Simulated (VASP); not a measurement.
# CrN (P-6m2) in VASP: notebook

Runs on CrN. Level: PBEsol. Tasks: single point.

Everything below comes from runs of VASP 6.6.1. Logs are shortened: lines on timing, memory, paths and dates and some standing lists are left out, and cuts for length are marked.

### 1 The cell of the first run

The structure is hexagonal, space group P-6m2 (No. 187). Conventional cell: a = 2.538 Å, b = 2.538 Å, c = 2.450 Å, α = 90.00°, β = 90.00°, γ = 120.00°. Cr (site symmetry -6m2) is surrounded by 6 N at 1.91 Å. Around N (site symmetry -6m2) lie 6 Cr at 1.91 Å.

The cell comes from a database or a generator and needn't be the stable form of this composition.

### 2 Single point, PBEsol (strain -0.050 along x and y, -0.050 along z, atoms carried along)

File INCAR:

```
SYSTEM = CrN
  PREC = Accurate
  ENCUT = 520
  EDIFF = 1E-6
  ISMEAR = 0
  SIGMA = 0.15
  LREAL = .FALSE.
  LASPH = .TRUE.
  NELM = 60
  ALGO = Normal
  ISIF = 2
  LWAVE = .FALSE.
  LCHARG = .TRUE.
  GGA = PS
  LELF = .TRUE.
  LVHAR = .TRUE.
  NBANDS = 16
```

File KPOINTS:

```
regular mesh
0
G
  21 21 18
  0 0 0
```

File POSCAR:

```
CrN
1.0
    2.5381963840      0.0000000000      0.0000000000
   -1.2690981920      2.1981425483      0.0000000000
    0.0000000000      0.0000000000      2.4499959260
Cr N
1 1
Direct
    0.6666666667      0.3333333333      0.5000000000
    0.3333333333      0.6666666667      0.0000000000
```

Potentials or basis: VASP PAW PBE potentials, release 64 (Cr_pv, N).

On the command line:

```bash
cat potpaw_PBE.64/Cr_pv/POTCAR potpaw_PBE.64/N/POTCAR > POTCAR
mpirun -np 1 vasp_std > vasp.out
```

OUTCAR:

```text
SYSTEM = CrN
   PREC = Accurate
   ENCUT = 520
   EDIFF = 1E-6
   ISMEAR = 0
   LREAL = .FALSE.
   LASPH = .TRUE.
   NELM = 60
   ISIF = 2
   GGA = PS

 ion  position               nearest neighbor table
   1  0.667  0.333  0.500-   2 1.91   2 1.91   2 1.91   2 1.91   2 1.91   2 1.91
   2  0.333  0.667  0.000-   1 1.91   1 1.91   1 1.91   1 1.91   1 1.91   1 1.91

  LATTYP: Found a hexagonal cell.
 ALAT       =     2.5381963840
 C/A-ratio  =     0.9652507353

  Lattice vectors:

 A1 = (   2.5381963840,   0.0000000000,   0.0000000000)
 A2 = (  -1.2690981920,   2.1981425483,   0.0000000000)
 A3 = (   0.0000000000,   0.0000000000,   2.4499959260)

Analysis of symmetry for initial positions (statically):
=====================================================================
 Subroutine PRICEL returns:
 Original cell was already a primitive cell.

 Routine SETGRP: Setting up the symmetry group for a
 hexagonal supercell.

 Subroutine GETGRP returns: Found 12 space group operations
 (whereof 12 operations were pure point group operations)
 out of a pool of 24 trial point group operations.

The static configuration has the point symmetry D_3h.

Analysis of symmetry for dynamics (positions and initial velocities):
=====================================================================
 Subroutine PRICEL returns:
 Original cell was already a primitive cell.

 Routine SETGRP: Setting up the symmetry group for a
 hexagonal supercell.

 Subroutine GETGRP returns: Found 12 space group operations
 (whereof 12 operations were pure point group operations)
 out of a pool of 24 trial point group operations.

The dynamic configuration has the point symmetry D_3h.

 Subroutine INISYM returns: Found 12 space group operations
 (whereof 12 operations are pure point group operations),
 and found     1 'primitive' translations

----------------------------------------------------------------------------------------

                                     Primitive cell

  volume of cell :      13.6693

  direct lattice vectors                    reciprocal lattice vectors
     2.538196384  0.000000000  0.000000000     0.393980547  0.227464775  0.000000000
    -1.269098192  2.198142548  0.000000000     0.000000000  0.454929550  0.000000000
     0.000000000  0.000000000  2.449995926     0.000000000  0.000000000  0.408163944

  length of vectors
     2.538196384  2.538196384  2.449995926     0.454929550  0.454929550  0.408163944

  position of ions in fractional coordinates (direct lattice)
     0.666666667  0.333333333  0.500000000
     0.333333333  0.666666667  0.000000000
[... 75 lines left out ...]
   ENCUT  =  520.0 eV  38.22 Ry    6.18 a.u.   4.72  4.72  4.56*2*pi/ulx,y,z
   NELM   =     60;   NELMIN=  2; NELMDL= -5     # of ELM steps
   EDIFF  = 0.1E-05   stopping-criterion for ELM
   LREAL  =      F    real-space projection
   EDIFFG = 0.1E-04   stopping-criterion for IOM
   NSW    =      0    number of steps for IOM
   IBRION =     -1    ionic relax: 0-MD 1-quasi-New 2-CG
   NFREE  =      0    steps in history (QN), initial steepest desc. (CG)
   ISIF   =      2    stress and relaxation
   ISYM   =      2    0-nonsym 1-usesym 2-fastsym
   POTIM  = 0.5000    time-step for ionic-motion
   TEBEG  =    0.0;   TEEND  =   0.0 temperature during run
   PSTRESS=    0.0 pullay stress
   NELECT =      17.0000    total number of electrons
   NUPDOWN=      -1.0000    fix difference up-down
   EMIN   =  10.00;   EMAX   =-10.00  energy-range for DOS
   EFERMI =   0.00;   METHOD = LEGACY
   ISMEAR =     0;   SIGMA  =   0.15  broadening in eV -4-tet -1-fermi 0-gaus
   EFERMI_NEDOS =   21; number of points for ismear=-14 and -15
   IALGO  =     38    algorithm
   IMIX   =      4    mixing-type and parameters
     AMIX     =   0.40;   BMIX     =  1.00
     AMIX_MAG =   1.60;   BMIX_MAG =  1.00
  volume/ion in A,a.u.               =       6.83        46.12
  Fermi-wavevector in a.u.,A,eV,Ry     =   1.760526  3.326911 42.170579  3.099450
  Thomas-Fermi vector in A             =   2.829274
   LORBIT       =      0    0 simple, 1 ext, 2 COOP (PROOUT), +10 PAW based schemes
   GGA     = PS    functional components
   LHFCALC =     F    Hartree Fock is set to
   AEXX    =    0.0000 exact exchange contribution
   IVDW    =     0    specifies the selected vdW correction
   LEPSILON=     F    determine dielectric tensor
   LRPA    =     F    only Hartree local field effects (RPA)
 non-spin polarized calculation
 Gauss-broadening in eV      SIGMA  =   0.15
  energy-cutoff  :      520.00
  volume of cell :       13.67
 maximum number of plane-waves:       389
 NGX is ok and might be reduce to    20
   NGX =  9   NGY =  9   NGZ =  9

 number of electron      16.9999990 magnetization

 Free energy of the ion-electron system (eV)
  ---------------------------------------------------
  ext. energy  EPLUGINS =         0.00000000
  ---------------------------------------------------
  free energy    TOTEN  =       -19.91475223 eV

  energy without entropy =      -19.90182845  energy(sigma->0) =      -19.90829034

 E-fermi :  14.7451     XC(G=0): -15.2441

 val. band max:       14.7380840632   @ k =   0.2857  -0.0000   0.0556
 cond. band min:      14.7465193350   @ k =   0.2381   0.0952   0.3889
 fundamental gap:      0.0084352717
 Fermi energy:        14.7451160727

 k-point     1 :       0.0000    0.0000    0.0000
  band No.  band energies     occupation
      1     -29.2405      2.00000
      2     -28.9172      2.00000
      3     -28.9172      2.00000
      4      -5.4485      2.00000
      5       9.1961      2.00000
      6       9.1961      2.00000
[... 433 lines left out ...]
      3     -29.0358      2.00000
      4      -4.0054      2.00000
      5       6.7016      2.00000
      6       9.7980      2.00000
[... 8 lines left out ...]
     15      30.6042      0.00000
     16      33.7484      0.00000

 [... further k-points ...]
[... 5 lines left out ...]
  --------------------------------------------------------------------------------------
  -------------------------------------------------------------------------------------
  Total        5.4653530      5.4653530      7.1319077      0.0000000     -0.0000000      0.0000000
  in kB      640.5932541    640.5932541    835.9299014      0.0000000     -0.0000000      0.0000000
  external PRESSURE =     705.7054698 kB  Pullay stress =       0.0000000 kB

 VOLUME and BASIS-vectors are now :
 -----------------------------------------------------------------------------
  energy-cutoff  :      520.00
  volume of cell :       13.67
      direct lattice vectors                 reciprocal lattice vectors
     2.538196384  0.000000000  0.000000000     0.393980547  0.227464775  0.000000000
    -1.269098192  2.198142548  0.000000000     0.000000000  0.454929550  0.000000000
     0.000000000  0.000000000  2.449995926     0.000000000  0.000000000  0.408163944

 POSITION                                       TOTAL-FORCE (eV/Angst)
 -----------------------------------------------------------------------------------
      1.26910      0.73271      1.22500         0.000000      0.000000      0.000000
     -0.00000      1.46543      0.00000        -0.000000      0.000000      0.000000
 -----------------------------------------------------------------------------------
    total drift:                               -0.000000      0.000000      0.000000

  FREE ENERGIE OF THE ION-ELECTRON SYSTEM (eV)
  ---------------------------------------------------
  free  energy   TOTEN  =       -19.9147522278 eV

  energy  without entropy=      -19.9018284544  energy(sigma->0) =      -19.90829034
```

OSZICAR:

```text
N       E                     dE             d eps       ncg     rms          rms(c)
DAV:   1     0.124856885580E+03    0.12486E+03   -0.94087E+03 15456   0.130E+03
DAV:   2    -0.202696194945E+02   -0.14513E+03   -0.13633E+03 17384   0.352E+02
DAV:   3    -0.242417163359E+02   -0.39721E+01   -0.39485E+01 19112   0.649E+01
DAV:   4    -0.242626160650E+02   -0.20900E-01   -0.20899E-01 17160   0.502E+00
DAV:   5    -0.242627444086E+02   -0.12834E-03   -0.12834E-03 17600   0.370E-01    0.338E+01
DAV:   6    -0.211981388504E+02    0.30646E+01   -0.13424E+01 19064   0.662E+01    0.975E+00
DAV:   7    -0.200367975030E+02    0.11613E+01   -0.34390E+00 17728   0.348E+01    0.995E+00
DAV:   8    -0.199333165132E+02    0.10348E+00   -0.32176E-01 16336   0.111E+01    0.115E+00
DAV:   9    -0.199145842192E+02    0.18732E-01   -0.44654E-02 17728   0.363E+00    0.259E-01
DAV:  10    -0.199148072773E+02   -0.22306E-03   -0.32055E-03 16816   0.558E-01    0.255E-01
DAV:  11    -0.199147538081E+02    0.53469E-04   -0.86560E-05 18464   0.115E-01    0.406E-02
DAV:  12    -0.199147525974E+02    0.12107E-05   -0.60935E-06 17968   0.381E-02    0.771E-03
DAV:  13    -0.199147522278E+02    0.36957E-06   -0.85099E-07  9136   0.175E-02
   1 F= -.19914752E+02 E0= -.19908290E+02  d E =-.129238E-01
```

Wall time 34 s (1 thread of Intel Xeon 6975P-C (Granite Rapids), shared host); peak memory 0.21 GiB.

Results:

```yaml
Free_energy: -19.9148 eV
Pressure: 70.6 GPa
Band_gap_on_the_k_mesh: none (metal or under the smearing width)
```

Caveat: the cell as given lies far from equilibrium; so large a pressure means that the cell lies far from this level's equilibrium, or that cutoff or potentials fall short; the potentials were made for another functional, which shifts forces and pressure; the run has no spin polarisation. Spin polarisation is off, so any magnetic state and its effect on volume and gap are missing.

### 3 Single point, PBEsol (strain -0.050 along x and y, +0.000 along z, atoms carried along)

File INCAR:

```
SYSTEM = CrN
ALGO = Normal
EDIFF = 1E-6
ENCUT = 520
GGA = PS
ISIF = 2
ISMEAR = 0
LASPH = .TRUE.
LCHARG = .TRUE.
LELF = .TRUE.
LREAL = .FALSE.
LVHAR = .TRUE.
LWAVE = .FALSE.
NBANDS = 16
NELM = 100
PREC = Accurate
SIGMA = 0.15
```

File KPOINTS:

```
k-points
0
G
  21 21 18
  0 0 0
```

Changes to POSCAR since step 2:

```diff
@@ -4,3 +4,3 @@
    -1.2690981920      2.1981425483      0.0000000000
-    0.0000000000      0.0000000000      2.4499959260
+    0.0000000000      0.0000000000      2.5789430800
 Cr N
```

Potentials or basis: VASP PAW PBE potentials, release 64 (Cr_pv, N).

On the command line:

```bash
cat potpaw_PBE.64/Cr_pv/POTCAR potpaw_PBE.64/N/POTCAR > POTCAR
mpirun -np 1 vasp_std > vasp.out
```

OUTCAR:

```text
SYSTEM = CrN
   EDIFF = 1E-6
   ENCUT = 520
   GGA = PS
   ISIF = 2
   ISMEAR = 0
   LASPH = .TRUE.
   LREAL = .FALSE.
   NELM = 100
   PREC = Accurate

 ion  position               nearest neighbor table
   1  0.667  0.333  0.500-   2 1.95   2 1.95   2 1.95   2 1.95   2 1.95   2 1.95
   2  0.333  0.667  0.000-   1 1.95   1 1.95   1 1.95   1 1.95   1 1.95   1 1.95

  LATTYP: Found a hexagonal cell.
 ALAT       =     2.5381963840
 C/A-ratio  =     1.0160534056

  Lattice vectors:

 A1 = (   2.5381963840,   0.0000000000,   0.0000000000)
 A2 = (  -1.2690981920,   2.1981425483,   0.0000000000)
 A3 = (   0.0000000000,   0.0000000000,   2.5789430800)

Analysis of symmetry for initial positions (statically):
=====================================================================
 Subroutine PRICEL returns:
 Original cell was already a primitive cell.

 Routine SETGRP: Setting up the symmetry group for a
 hexagonal supercell.

 Subroutine GETGRP returns: Found 12 space group operations
 (whereof 12 operations were pure point group operations)
 out of a pool of 24 trial point group operations.

The static configuration has the point symmetry D_3h.

Analysis of symmetry for dynamics (positions and initial velocities):
=====================================================================
 Subroutine PRICEL returns:
 Original cell was already a primitive cell.

 Routine SETGRP: Setting up the symmetry group for a
 hexagonal supercell.

 Subroutine GETGRP returns: Found 12 space group operations
 (whereof 12 operations were pure point group operations)
 out of a pool of 24 trial point group operations.

The dynamic configuration has the point symmetry D_3h.

 Subroutine INISYM returns: Found 12 space group operations
 (whereof 12 operations are pure point group operations),
 and found     1 'primitive' translations

----------------------------------------------------------------------------------------

                                     Primitive cell

  volume of cell :      14.3887

[... 104 lines left out ...]
   EFERMI_NEDOS =   21; number of points for ismear=-14 and -15
   IALGO  =     38    algorithm
   IMIX   =      4    mixing-type and parameters
     AMIX     =   0.40;   BMIX     =  1.00
     AMIX_MAG =   1.60;   BMIX_MAG =  1.00
  volume/ion in A,a.u.               =       7.19        48.55
  Fermi-wavevector in a.u.,A,eV,Ry     =   1.730680  3.270512 40.752911  2.995254
  Thomas-Fermi vector in A             =   2.805190
   LORBIT       =      0    0 simple, 1 ext, 2 COOP (PROOUT), +10 PAW based schemes
   GGA     = PS    functional components
   LHFCALC =     F    Hartree Fock is set to
   AEXX    =    0.0000 exact exchange contribution
   IVDW    =     0    specifies the selected vdW correction
   LEPSILON=     F    determine dielectric tensor
   LRPA    =     F    only Hartree local field effects (RPA)
 non-spin polarized calculation
 Gauss-broadening in eV      SIGMA  =   0.15
  energy-cutoff  :      520.00
  volume of cell :       14.39
 maximum number of plane-waves:       399
 NGX is ok and might be reduce to    20
   NGX =  9   NGY =  9   NGZ =  9

 number of electron      16.9999997 magnetization

 Free energy of the ion-electron system (eV)
  ---------------------------------------------------
  ext. energy  EPLUGINS =         0.00000000
  ---------------------------------------------------
  free energy    TOTEN  =       -20.12657768 eV

  energy without entropy =      -20.11423855  energy(sigma->0) =      -20.12040812

 E-fermi :  13.7629     XC(G=0): -14.9380

 val. band max:       13.7606848037   @ k =   0.4762   0.0000   0.0556
 cond. band min:      13.7630153369   @ k =   0.3810   0.2381   0.1111
 fundamental gap:      0.0023305333
 Fermi energy:        13.7629350842

 k-point     1 :       0.0000    0.0000    0.0000
  band No.  band energies     occupation
      1     -30.2707      2.00000
      2     -29.8148      2.00000
      3     -29.8148      2.00000
      4      -5.8741      2.00000
      5       8.9774      2.00000
      6       9.0173      2.00000
[... 433 lines left out ...]
      3     -29.9272      2.00000
      4      -4.4511      2.00000
      5       6.4340      2.00000
      6       8.7589      2.00000
[... 8 lines left out ...]
     15      29.2638      0.00000
     16      32.3168      0.00000

 [... further k-points ...]
[... 5 lines left out ...]
  --------------------------------------------------------------------------------------
  -------------------------------------------------------------------------------------
  Total        4.1937243      4.1937243      1.2069555      0.0000000      0.0000000      0.0000000
  in kB      466.9685416    466.9685416    134.3937316      0.0000000      0.0000000      0.0000000
  external PRESSURE =     356.1102716 kB  Pullay stress =       0.0000000 kB

 VOLUME and BASIS-vectors are now :
 -----------------------------------------------------------------------------
  energy-cutoff  :      520.00
  volume of cell :       14.39
      direct lattice vectors                 reciprocal lattice vectors
     2.538196384  0.000000000  0.000000000     0.393980547  0.227464775  0.000000000
    -1.269098192  2.198142548  0.000000000     0.000000000  0.454929550  0.000000000
     0.000000000  0.000000000  2.578943080     0.000000000  0.000000000  0.387755747

 POSITION                                       TOTAL-FORCE (eV/Angst)
 -----------------------------------------------------------------------------------
      1.26910      0.73271      1.28947        -0.000000      0.000000      0.000000
     -0.00000      1.46543      0.00000         0.000000     -0.000000      0.000000
 -----------------------------------------------------------------------------------
    total drift:                               -0.000000      0.000000      0.000000

  FREE ENERGIE OF THE ION-ELECTRON SYSTEM (eV)
  ---------------------------------------------------
  free  energy   TOTEN  =       -20.1265776810 eV

  energy  without entropy=      -20.1142385525  energy(sigma->0) =      -20.12040812
```

Wall time 38 s (1 thread of Intel Xeon 6975P-C (Granite Rapids), shared host); peak memory 0.21 GiB.

Results:

| Quantity | Value |
| --- | --- |
| Free energy | -20.1266 eV |
| Pressure | 35.6 GPa |
| Band gap on the k mesh | none (metal or under the smearing width) |

Stress tensor (GPa, compression positive):
```
46.70  0.00  0.00
 0.00 46.70  0.00
 0.00  0.00 13.44
```

Caveat: so large a pressure means that the cell lies far from this level's equilibrium, or that cutoff or potentials fall short; the potentials were made for another functional, which shifts forces and pressure; the run has no spin polarisation. Spin polarisation is off, so any magnetic state and its effect on volume and gap are missing.

(Part 1 of 3 ends here.)
